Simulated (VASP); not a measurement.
# Ge3Pd (P1) in VASP: convergence with ENCUT

Aim: find how far ENCUT must go before the results for Ge3Pd settle, at PBE. This setting moves, with any that are tied to it; all else stays.

Everything below comes from runs of VASP 6.6.1. Logs are shortened: lines on timing, memory, paths and dates and some standing lists are left out, and cuts for length are marked.

### Step 1. The cell of the first run

The typed cell holds 4 atoms: a = 4.142 Å, b = 4.142 Å, c = 4.142 Å, α = 90.00°, β = 90.00°, γ = 90.00°.

The cell comes from a database or a generator and needn't be the stable form of this composition.

The cell isn't the ideal one: atoms moved at random, drawn with an rms of 0.02 Å.

### Step 2. With ENCUT 200 eV

Contents of INCAR:

```
SYSTEM = Ge3Pd
PREC = Accurate
ENCUT = 200
EDIFF = 1E-6
ISMEAR = 0
SIGMA = 0.02
LREAL = .False.
LASPH = .True.
NELM = 60
ALGO = Fast
ISIF = 2
LWAVE = .False.
LCHARG = .False.
GGA = PE
```

Contents of KPOINTS:

```
Automatic mesh
0
Gamma
  5 5 5
  0 0 0
```

Contents of POSCAR:

```
Ge3Pd
1.0
    4.1420230000      0.0000000000      0.0000000000
    0.0000000000      4.1420230000      0.0000000000
    0.0000000000      0.0000000000      4.1420230000
Pd Ge
1 3
Direct
   -0.0020900000      0.0018040000     -0.0000300000
    0.4997980000      0.5007090000     -0.0000360000
    0.5021540000     -0.0015710000      0.4996500000
    0.0013970000      0.4995600000      0.5050260000
```

Potentials or basis: VASP PAW PBE potentials, release 64 (Pd, Ge_d).

Run with:

```console
> cat potpaw_PBE.64/Pd/POTCAR potpaw_PBE.64/Ge_d/POTCAR > POTCAR
> mpirun -np 1 vasp_std > vasp.out
```

OUTCAR:

```text
SYSTEM = Ge3Pd
   PREC = Accurate
   ENCUT = 200
   EDIFF = 1E-6
   ISMEAR = 0
   LREAL = .False.
   LASPH = .True.
   NELM = 60
   ISIF = 2
   GGA = PE

 Found     63 irreducible k-points:

 Following reciprocal coordinates:
            Coordinates               Weight
  0.000000  0.000000  0.000000      1.000000
  0.200000  0.000000  0.000000      2.000000
  0.000000  0.200000  0.000000      2.000000
  0.000000  0.000000  0.200000      2.000000
  0.400000  0.000000  0.000000      2.000000
  0.000000  0.400000  0.000000      2.000000
   k-points           NKPTS =     63   k-points in BZ     NKDIM =     63   number of bands    NBANDS=     31
   number of dos      NEDOS =    301   number of ions     NIONS =      4
   total plane-waves  NPLWV =   8000
   dimension x,y,z NGX =    20 NGY =   20 NGZ =   20
   dimension x,y,z NGXF=    40 NGYF=   40 NGZF=   40
   ions per type =               1   3
   NGX,Y,Z   is equivalent  to a cutoff of   8.03,  8.03,  8.03 a.u.
   NGXF,Y,Z  is equivalent  to a cutoff of  16.05, 16.05, 16.05 a.u.
 SYSTEM =  Ge3Pd
   PREC   = accura    normal or accurate (medium, high low for compatibility)
   ISTART =      0    job   : 0-new  1-cont  2-samecut
   ICHARG =      2    charge: 1-file 2-atom 10-const
   ISPIN  =      1    spin polarized calculation?
   LNONCOLLINEAR =      F non collinear calculations
   LSORBIT =      F    spin-orbit coupling
   LASPH  =      T    aspherical Exc in radial PAW
   ENCUT  =  200.0 eV  14.70 Ry    3.83 a.u.   4.78  4.78  4.78*2*pi/ulx,y,z
   NELM   =     60;   NELMIN=  2; NELMDL= -5     # of ELM steps
   EDIFF  = 0.1E-05   stopping-criterion for ELM
   LREAL  =      F    real-space projection
   EDIFFG = 0.1E-04   stopping-criterion for IOM
   NSW    =      0    number of steps for IOM
   IBRION =     -1    ionic relax: 0-MD 1-quasi-New 2-CG
   NFREE  =      0    steps in history (QN), initial steepest desc. (CG)
   ISIF   =      2    stress and relaxation
   ISYM   =      2    0-nonsym 1-usesym 2-fastsym
   POTIM  = 0.5000    time-step for ionic-motion
   TEBEG  =    0.0;   TEEND  =   0.0 temperature during run
   PSTRESS=    0.0 pullay stress
   NELECT =      52.0000    total number of electrons
   NUPDOWN=      -1.0000    fix difference up-down
   EMIN   =  10.00;   EMAX   =-10.00  energy-range for DOS
   EFERMI =   0.00;   METHOD = LEGACY
   ISMEAR =     0;   SIGMA  =   0.02  broadening in eV -4-tet -1-fermi 0-gaus
   EFERMI_NEDOS =   21; number of points for ismear=-14 and -15
   IALGO  =     68    algorithm
   IMIX   =      4    mixing-type and parameters
     AMIX     =   0.40;   BMIX     =  1.00
     AMIX_MAG =   1.60;   BMIX_MAG =  1.00
  volume/ion in A,a.u.               =      17.77       119.89
  Fermi-wavevector in a.u.,A,eV,Ry     =   1.475243  2.787804 29.610913  2.176341
  Thomas-Fermi vector in A             =   2.589916
   LORBIT       =      0    0 simple, 1 ext, 2 COOP (PROOUT), +10 PAW based schemes
   GGA     = PE    functional components
   LHFCALC =     F    Hartree Fock is set to
   AEXX    =    0.0000 exact exchange contribution
   IVDW    =     0    specifies the selected vdW correction
   LEPSILON=     F    determine dielectric tensor
   LRPA    =     F    only Hartree local field effects (RPA)
 non-spin polarized calculation
 RMM-DIIS sequential band-by-band and
 Gauss-broadening in eV      SIGMA  =   0.02
  energy-cutoff  :      200.00
  volume of cell :       71.06
 maximum number of plane-waves:       462
   NGX =  9   NGY =  9   NGZ =  9

 number of electron      51.9999630 magnetization

 Free energy of the ion-electron system (eV)
  ---------------------------------------------------
  ext. energy  EPLUGINS =         0.00000000
  ---------------------------------------------------
  free energy    TOTEN  =       -13.31555695 eV

  energy without entropy =      -13.31472468  energy(sigma->0) =      -13.31514081

 E-fermi :   7.1555     XC(G=0): -11.6857

 val. band max:        7.1366674599   @ k =  -0.4000  -0.4000   0.2000
 cond. band min:       7.3191500761   @ k =   0.0000   0.0000   0.4000
 fundamental gap:      0.1824826162
 Fermi energy:         7.1555122738

 k-point     1 :       0.0000    0.0000    0.0000
  band No.  band energies     occupation
      1     -18.5530      2.00000
      2     -18.5526      2.00000
      3     -18.5524      2.00000
      4     -18.4271      2.00000
      5     -18.3428      2.00000
      6     -18.3423      2.00000
[... 23 lines left out ...]
     30      10.4719      0.00000
     31      13.0918      0.00000

 k-point     2 :       0.2000    0.0000    0.0000
  band No.  band energies     occupation
      1     -18.4595      2.00000
      2     -18.4585      2.00000
      3     -18.4526      2.00000
      4     -18.3896      2.00000
      5     -18.3431      2.00000
      6     -18.3103      2.00000
[... 23 lines left out ...]
     30      10.3377      0.00000
     31      11.3653      0.00000

 k-point     3 :       0.0000    0.2000    0.0000
  band No.  band energies     occupation
      1     -18.4590      2.00000
      2     -18.4589      2.00000
      3     -18.4527      2.00000
      4     -18.3895      2.00000
      5     -18.3427      2.00000
      6     -18.3107      2.00000
[... 23 lines left out ...]
     30      10.3347      0.00000
     31      11.3655      0.00000

 k-point     4 :       0.0000    0.0000    0.2000
  band No.  band energies     occupation
      1     -18.4591      2.00000
      2     -18.4584      2.00000
      3     -18.4532      2.00000
      4     -18.3896      2.00000
      5     -18.3431      2.00000
      6     -18.3103      2.00000
[... 23 lines left out ...]
     30      10.3377      0.00000
     31      11.3657      0.00000

 k-point     5 :       0.4000    0.0000    0.0000
  band No.  band energies     occupation
      1     -18.5246      2.00000
      2     -18.3999      2.00000
      3     -18.3997      2.00000
      4     -18.3798      2.00000
      5     -18.3586      2.00000
      6     -18.3506      2.00000
[... 23 lines left out ...]
     30      10.1981      0.00000
     31      13.1038      0.00000

 k-point     6 :       0.0000    0.4000    0.0000
  band No.  band energies     occupation
      1     -18.5240      2.00000
      2     -18.4000      2.00000
      3     -18.3998      2.00000
      4     -18.3797      2.00000
      5     -18.3586      2.00000
      6     -18.3509      2.00000
[... 23 lines left out ...]
     30      10.1980      0.00000
     31      13.0970      0.00000

 [... further k-points ...]

------------------------ aborting loop because EDIFF is reached ----------------------------------------

  FORCE on cell =-STRESS in cart. coord.  units (eV):
  Direction    XX          YY          ZZ          XY          YZ          ZX
  --------------------------------------------------------------------------------------
  -------------------------------------------------------------------------------------
  Total      -65.8334840    -65.8362589    -65.8380381      0.0008213     -0.0016839      0.0018796
  in kB    -1484.2939019  -1484.3564657  -1484.3965804      0.0185178     -0.0379662      0.0423789
  external PRESSURE =   -1484.3489827 kB  Pullay stress =       0.0000000 kB

 VOLUME and BASIS-vectors are now :
 -----------------------------------------------------------------------------
  energy-cutoff  :      200.00
  volume of cell :       71.06
      direct lattice vectors                 reciprocal lattice vectors
     4.142023000  0.000000000  0.000000000     0.241427921  0.000000000  0.000000000
     0.000000000  4.142023000  0.000000000     0.000000000  0.241427921  0.000000000
     0.000000000  0.000000000  4.142023000     0.000000000  0.000000000  0.241427921

 POSITION                                       TOTAL-FORCE (eV/Angst)
 -----------------------------------------------------------------------------------
      4.13337      0.00747      4.14190        -0.003448      0.006369      0.005761
      2.07017      2.07395      4.14187        -0.000067     -0.002721      0.010157
      2.07993      4.13552      2.06956        -0.004528     -0.003036     -0.003087
      0.00579      2.06919      2.09183         0.008043     -0.000613     -0.012831
 -----------------------------------------------------------------------------------
    total drift:                               -0.001904      0.001021     -0.001624

  FREE ENERGIE OF THE ION-ELECTRON SYSTEM (eV)
  ---------------------------------------------------
  free  energy   TOTEN  =       -13.3155569515 eV

  energy  without entropy=      -13.3147246775  energy(sigma->0) =      -13.31514081
```

It took 36 s on 1 thread of Intel Xeon Platinum 8259CL at 2.50GHz (Skylake/Cascade Lake), shared host; peak memory 0.14 GiB.

What came out:

```
Free energy            : -13.3156 eV
Largest force          : 0.015 eV/Å
Band gap on the k mesh : none (metal or under the smearing width)
```

### Step 3. With ENCUT 250 eV

INCAR, as its differences from that of step 2:

```diff
@@ -2,3 +2,3 @@
 PREC = Accurate
-ENCUT = 200
+ENCUT = 250
 EDIFF = 1E-6
```

KPOINTS is that of step 2.

POSCAR is that of step 2.

Potentials or basis: VASP PAW PBE potentials, release 64 (Pd, Ge_d).

Run with:

```console
> cat potpaw_PBE.64/Pd/POTCAR potpaw_PBE.64/Ge_d/POTCAR > POTCAR
> mpirun -np 1 vasp_std > vasp.out
```

It took 38 s on 1 thread of Intel Xeon Platinum 8259CL at 2.50GHz (Skylake/Cascade Lake), shared host; peak memory 0.16 GiB.

What came out:

| Item | Value |
| --- | --- |
| Free energy | -18.2434 eV |
| Largest force | 0.040 eV/Å |
| Band gap on the k mesh | none (metal or under the smearing width) |

### Step 4. With ENCUT 300 eV

INCAR, as its differences from that of step 3:

```diff
@@ -2,3 +2,3 @@
 PREC = Accurate
-ENCUT = 250
+ENCUT = 300
 EDIFF = 1E-6
```

KPOINTS is that of step 3.

POSCAR is that of step 3.

Run with:

```console
> cat potpaw_PBE.64/Pd/POTCAR potpaw_PBE.64/Ge_d/POTCAR > POTCAR
> mpirun -np 1 vasp_std > vasp.out
```

It took 36 s on 1 thread of Intel Xeon Platinum 8259CL at 2.50GHz (Skylake/Cascade Lake), shared host; peak memory 0.17 GiB.

Results:

| Quantity | Value |
| --- | --- |
| Free energy | -18.5044 eV |
| Largest force | 0.037 eV/Å |
| Band gap on the k mesh | none (metal or under the smearing width) |

### Step 5. With ENCUT 350 eV

INCAR, as its differences from that of step 4:

```diff
@@ -2,3 +2,3 @@
 PREC = Accurate
-ENCUT = 300
+ENCUT = 350
 EDIFF = 1E-6
```

KPOINTS is that of step 4.

POSCAR is that of step 4.

Run with:

```console
> cat potpaw_PBE.64/Pd/POTCAR potpaw_PBE.64/Ge_d/POTCAR > POTCAR
> mpirun -np 1 vasp_std > vasp.out
```

It took 70 s on 1 thread of Intel Xeon Platinum 8259CL at 2.50GHz (Skylake/Cascade Lake), shared host; peak memory 0.19 GiB.

What came out:

| Item | Value |
| --- | --- |
| Free energy | -18.5066 eV |
| Largest force | 0.036 eV/Å |
| Band gap on the k mesh | none (metal or under the smearing width) |

### Step 6. With ENCUT 400 eV

INCAR, as its differences from that of step 5:

```diff
@@ -2,3 +2,3 @@
 PREC = Accurate
-ENCUT = 350
+ENCUT = 400
 EDIFF = 1E-6
```

KPOINTS is that of step 5.

POSCAR is that of step 5.

Potentials or basis: VASP PAW PBE potentials, release 64 (Pd, Ge_d).

Run with:

```console
> cat potpaw_PBE.64/Pd/POTCAR potpaw_PBE.64/Ge_d/POTCAR > POTCAR
> mpirun -np 1 vasp_std > vasp.out
```

Run time: 72 s. Hardware: 1 thread of Intel Xeon Platinum 8259CL at 2.50GHz (Skylake/Cascade Lake), shared host; peak memory 0.21 GiB.

Results:

| Quantity | Value |
| --- | --- |
| Free energy | -18.5023 eV |
| Pressure | -0.7 GPa |
| Largest force | 0.036 eV/Å |
| Band gap on the k mesh | none (metal or under the smearing width) |

### Step 7. With ENCUT 450 eV

INCAR, as its differences from that of step 6:

```diff
@@ -2,3 +2,3 @@
 PREC = Accurate
-ENCUT = 400
+ENCUT = 450
 EDIFF = 1E-6
```

KPOINTS is that of step 6.

POSCAR is that of step 6.

Run with:

```console
> cat potpaw_PBE.64/Pd/POTCAR potpaw_PBE.64/Ge_d/POTCAR > POTCAR
> mpirun -np 1 vasp_std > vasp.out
```

It took 96 s on 1 thread of Intel Xeon Platinum 8259CL at 2.50GHz (Skylake/Cascade Lake), shared host; peak memory 0.23 GiB.

What came out:

| Property | Result |
| --- | --- |
| Free energy | -18.5020 eV |
| Pressure | -0.6 GPa |
| Largest force | 0.036 eV/Å |
| Band gap on the k mesh | none (metal or under the smearing width) |

### Step 8. With ENCUT 500 eV

INCAR, as its differences from that of step 7:

```diff
@@ -2,3 +2,3 @@
 PREC = Accurate
-ENCUT = 450
+ENCUT = 500
 EDIFF = 1E-6
```

KPOINTS is that of step 7.

POSCAR is that of step 7.

Run with:

```console
> cat potpaw_PBE.64/Pd/POTCAR potpaw_PBE.64/Ge_d/POTCAR > POTCAR
> mpirun -np 1 vasp_std > vasp.out
```

Wall time 1.7 min (1 thread of Intel Xeon Platinum 8259CL at 2.50GHz (Skylake/Cascade Lake), shared host); peak memory 0.24 GiB.

Results:

```yaml
Free_energy: -18.5032 eV
Pressure: -0.3 GPa
Largest_force: 0.036 eV/Å
Band_gap_on_the_k_mesh: none (metal or under the smearing width)
```

### Step 9. With ENCUT 600 eV

INCAR, as its differences from that of step 8:

```diff
@@ -2,3 +2,3 @@
 PREC = Accurate
-ENCUT = 500
+ENCUT = 600
 EDIFF = 1E-6
```

KPOINTS is that of step 8.

POSCAR is that of step 8.

Potentials or basis: VASP PAW PBE potentials, release 64 (Pd, Ge_d).

Run with:

```console
> cat potpaw_PBE.64/Pd/POTCAR potpaw_PBE.64/Ge_d/POTCAR > POTCAR
> mpirun -np 1 vasp_std > vasp.out
```

It took 2.1 min on 1 thread of Intel Xeon Platinum 8259CL at 2.50GHz (Skylake/Cascade Lake), shared host; peak memory 0.3 GiB.

What came out:

| Property | Result |
| --- | --- |
| Free energy | -18.5035 eV |
| Pressure | -0.3 GPa |
| Largest force | 0.036 eV/Å |
| Band gap on the k mesh | none (metal or under the smearing width) |

### Step 10. With ENCUT 800 eV

INCAR, as its differences from that of step 9:

```diff
@@ -2,3 +2,3 @@
 PREC = Accurate
-ENCUT = 600
+ENCUT = 800
 EDIFF = 1E-6
```

KPOINTS is that of step 9.

POSCAR is that of step 9.

Run with:

```console
> cat potpaw_PBE.64/Pd/POTCAR potpaw_PBE.64/Ge_d/POTCAR > POTCAR
> mpirun -np 1 vasp_std > vasp.out
```

Wall time 3.3 min (1 thread of Intel Xeon Platinum 8259CL at 2.50GHz (Skylake/Cascade Lake), shared host); peak memory 0.4 GiB.

The run converged. Its results:

* Free energy: -18.5034 eV
* Pressure: -0.2 GPa
* Largest force: 0.036 eV/Å
* Band gap on the k mesh: none (metal or under the smearing width)

### Step 11. Summary

| ENCUT | energy less the tightest run, at zero smearing (meV/atom) | largest force (eV/Å) | SCF cycles | CPU time (s) | peak memory (GiB) |
| --- | --- | --- | --- | --- | --- |
| 200 eV | 1296.96 | 0.015 | 14 | 29 | 0.14 |
| 250 eV | 65.00 | 0.040 | 14 | 34 | 0.16 |
| 300 eV | -0.25 | 0.037 | 14 | 36 | 0.17 |
| 350 eV | -0.79 | 0.036 | 14 | 70 | 0.19 |
| 400 eV | 0.28 | 0.036 | 14 | 72 | 0.21 |
| 450 eV | 0.35 | 0.036 | 14 | 96 | 0.23 |
| 500 eV | 0.06 | 0.036 | 14 | 100 | 0.24 |
| 600 eV | -0.03 | 0.036 | 14 | 130 | 0.3 |
| 800 eV | 0.00 | 0.036 | 14 | 200 | 0.4 |

Against the tightest run, the energy stays within 1 meV/atom from 300 eV on; the largest force stays within 0.005 eV/Å from 250 eV on. The tightest run that finished is the yardstick and may itself not be fully converged.
